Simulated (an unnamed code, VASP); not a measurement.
# Cross-check of SnO2 (Cassiterite) between VASP and the unnamed code, part 2 of 2

Wanted: the spread between two codes on one cell, functional and k mesh. The cell is taken from a series of runs on this material, whose earlier steps may have relaxed, scaled, displaced or heated it; both programs get it as it stands.

VASP 6.6.1 and the unnamed code.

So far: The structure; the unnamed code: single point, HSE06; VASP: single point, HSE06.

### Step 3. VASP: single point, HSE06 (continued)

Level of this step: HSE06; plane waves and PAW (Sn_d, O) (VASP).

Numbers of over 12 decimals in the logs are rounded to 6 here.

OUTCAR, selected parts (step 3):

```text
ion  position               nearest neighbor table
   1  0.500  0.500  0.500-   4 2.05   6 2.05   4 2.05   6 2.05   5 2.06   3 2.06   2 3.71   2 3.71
                             2 3.71   2 3.71   2 3.71   2 3.71   2 3.71   2 3.71
   2  0.000  0.000  0.000-   3 2.05   5 2.05   3 2.05   5 2.05   4 2.06   6 2.06   1 3.71   1 3.71
                             1 3.71   1 3.71   1 3.71   1 3.71   1 3.71   1 3.71
   3  0.807  0.193  0.500-   2 2.05   2 2.05   1 2.06
   4  0.693  0.693  0.000-   1 2.05   1 2.05   2 2.06
   5  0.193  0.807  0.500-   2 2.05   2 2.05   1 2.06
   6  0.307  0.307  0.000-   1 2.05   1 2.05   2 2.06

  LATTYP: Found a simple tetragonal cell.
 ALAT       =     4.7380000000
 C/A-ratio  =     0.6725411566

 Subroutine GETGRP returns: Found 16 space group operations
 (whereof  8 operations were pure point group operations)

The static configuration has the point symmetry D_2h.
 The point group associated with its full space group is D_4h.

 Found     24 irreducible k-points:

   k-points           NKPTS =     24   k-points in BZ     NKDIM =     96   number of bands    NBANDS=     32

   dimension x,y,z NGX =    36 NGY =   36 NGZ =   24
   dimension x,y,z NGXF=    72 NGYF=   72 NGZF=   48

   ENCUT  =  520.0 eV  38.22 Ry    6.18 a.u.   8.81  8.81  5.92*2*pi/ulx,y,z

   NELECT =      52.0000    total number of electrons

 k-points in reciprocal lattice and weights: Automatic mesh
   0.00000000  0.00000000  0.00000000       0.010
   0.25000000  0.00000000  0.00000000       0.042
   0.50000000  0.00000000  0.00000000       0.021
   0.25000000  0.25000000  0.00000000       0.042
   0.50000000  0.25000000  0.00000000       0.042
   0.50000000  0.50000000  0.00000000       0.010
   0.00000000  0.00000000  0.16666667       0.021
   0.25000000  0.00000000  0.16666667       0.083
   0.50000000  0.00000000  0.16666667       0.042
[...]
0.50000000  0.25000000  0.50000000       0.042
   0.50000000  0.50000000  0.50000000       0.010

  exchange ACFDT corr.  =         0.00000000  see jH, gK, PRB 81, 115126

 average (electrostatic) potential at core
       1 -93.3460       2 -93.3460       3 -61.6318       4 -61.6318       5 -61.6318
       6 -61.6318

 E-fermi :   5.2072

 k-point     1 :       0.0000    0.0000    0.0000
  band No.  band energies     occupation
    ...
     22       3.7678      2.00000
     23       3.7678      2.00000
     24       4.0805      2.00000
     25       4.0805      2.00000
     26       4.7958      2.00000
     27       7.8263      0.00000
     28      12.9765      0.00000
     29      13.0292      0.00000
     30      13.0292      0.00000
     31      17.1878      0.00000
    ...

 k-point     2 :       0.2500    0.0000    0.0000
  band No.  band energies     occupation
    ...
     22       3.2842      2.00000
     23       3.7868      2.00000
     24       3.8168      2.00000
     25       4.1162      2.00000
     26       4.5077      2.00000
     27       9.0932      0.00000
     28      12.4842      0.00000
     29      13.2909      0.00000
     30      13.5138      0.00000
     31      17.8218      0.00000
    ...

 k-point     3 :       0.5000    0.0000    0.0000
  band No.  band energies     occupation
    ...
     22       2.8524      2.00000
     23       3.8227      2.00000
     24       3.8227      2.00000
     25       4.1975      2.00000
     26       4.1975      2.00000
     27      11.1373      0.00000
     28      11.1373      0.00000
     29      13.8068      0.00000
     30      13.8068      0.00000
     31      18.0398      0.00000
    ...

  Total        1.1117762      1.1117762      1.2835304      0.0000000      0.0000000      0.0000000
  in kB       24.9014079     24.9014079     28.7483347      0.0000000      0.0000000      0.0000000
  external PRESSURE =      26.1837169 kB  Pullay stress =       0.0000000 kB

  energy-cutoff  :      520.00
  volume of cell :       71.53
      direct lattice vectors                 reciprocal lattice vectors
     4.738000000  0.000000000  0.000000000     0.211059519  0.000000000  0.000000000
     0.000000000  4.738000000  0.000000000     0.000000000  0.211059519  0.000000000
     0.000000000  0.000000000  3.186500000     0.000000000  0.000000000  0.313823945

 POSITION                                       TOTAL-FORCE (eV/Angst)
 -----------------------------------------------------------------------------------
      2.36900      2.36900      1.59325         0.000000      0.000000      0.000000
      0.00000      0.00000      0.00000         0.000000      0.000000      0.000000
      3.82404      0.91396      1.59325        -0.140782      0.140782      0.000000
      3.28296      3.28296      0.00000         0.140782      0.140782      0.000000
      0.91396      3.82404      1.59325         0.140782     -0.140782      0.000000
      1.45504      1.45504      0.00000        -0.140782     -0.140782      0.000000
 -----------------------------------------------------------------------------------
    total drift:                                0.000003      0.000006     -0.000003

  FREE ENERGIE OF THE ION-ELECTRON SYSTEM (eV)
  ---------------------------------------------------
  free  energy   TOTEN  =       -47.3628338014 eV

  energy  without entropy=      -47.3628338014  energy(sigma->0) =      -47.36283380

 total charge
# of ion       s       p       d       tot
------------------------------------------
    1        0.853   1.109  10.404  12.365
    2        0.853   1.109  10.404  12.365
    3        1.562   3.553   0.000   5.115
    4        1.562   3.553   0.000   5.115
    5        1.562   3.553   0.000   5.115
    6        1.562   3.553   0.000   5.115
--------------------------------------------------
tot          7.952  16.429  20.808  45.189

[... 3 further parts left out ...]
```

The run ends at a pressure of 2.62 GPa, with forces up to 0.20 eV/Å.

### Step 4. Side by side

Known differences besides the potentials themselves: exact exchange at q = 0 is treated differently, which shows on coarse meshes; VASP keeps PBE cores, the unnamed code makes them for the functional; the data sets hold 68 valence electrons in the unnamed code (on PAW files that the input asks for by source) and 52 in VASP; the cutoff is 930 eV in the unnamed code and 520 eV in VASP; VASP takes a coarser grid for exact exchange (PRECFOCK = Fast). Total energies have different zeros and are not compared.

The two programs side by side:

```csv
quantity,unnamed code,VASP,difference
gap on the k mesh (eV),3.053,3.030,+0.022
```

Forces (eV/Å; atoms numbered as in POSCAR):

```csv
atom,"unnamed code x, y, z","VASP x, y, z"
Sn1,"0.000, 0.000, 0.000","0.000, 0.000, 0.000"
Sn2,"0.000, 0.000, 0.000","0.000, 0.000, 0.000"
O3,"-0.124, 0.124, 0.000","-0.141, 0.141, 0.000"
O4,"0.124, 0.124, 0.000","0.141, 0.141, 0.000"
O5,"0.124, -0.124, 0.000","0.141, -0.141, 0.000"
O6,"-0.124, -0.124, 0.000","-0.141, -0.141, 0.000"
```

The forces differ by 11 meV/Å r.m.s., which is 12.2 % of the r.m.s. force of 0.094 eV/Å (both taken over all components). A gap on the mesh is an upper bound, since the band edges may lie between its points.

### Step 5. Summary of results

| Property | Result |
| --- | --- |
| r.m.s. force difference (single point, HSE06) | 11 meV/Å |

**Reading.** The r.m.s. force difference is 11 meV/Å (single point, HSE06), at about the 12 meV/Å picked in this series as the mark of a large difference. The data sets hold unlike numbers of valence electrons (68 in the unnamed code and 52 in VASP), so part of the differences may come from the potentials. Such differences can come from data sets, numerical settings and the points named under the comparisons, not from the functional's error against experiment.

Wall times of the underlying runs (HSE06, SnO2, 6 atoms, k-mesh 4×4×6), on shared hosts:

| program | run | cutoff | hardware | wall time |
| --- | --- | --- | --- | --- |
| VASP | SCF | 520 eV | 16 MPI ranks of AMD EPYC 7R43 (Zen 3) | not given |
| unnamed code | SCF and core-level binding energies | 930 eV | 4 threads of Arm Neoverse V1 | 5.5 min |

[Lines on the potential files, build, host, timing and source positions are cut from VASP's logs without a mark.]

[Logs are printed without paths, hosts, clocks, repeated set-up lines and the standing remarks that a program may print on its own settings, such as how far it seeks lower states.]

[Hosts, paths, dates, database ids (printed as entryN), source tags and the programs' standing remarks are cut or masked in the printed files.]

[VASP runs that did not converge can be left out without a line of their own.]
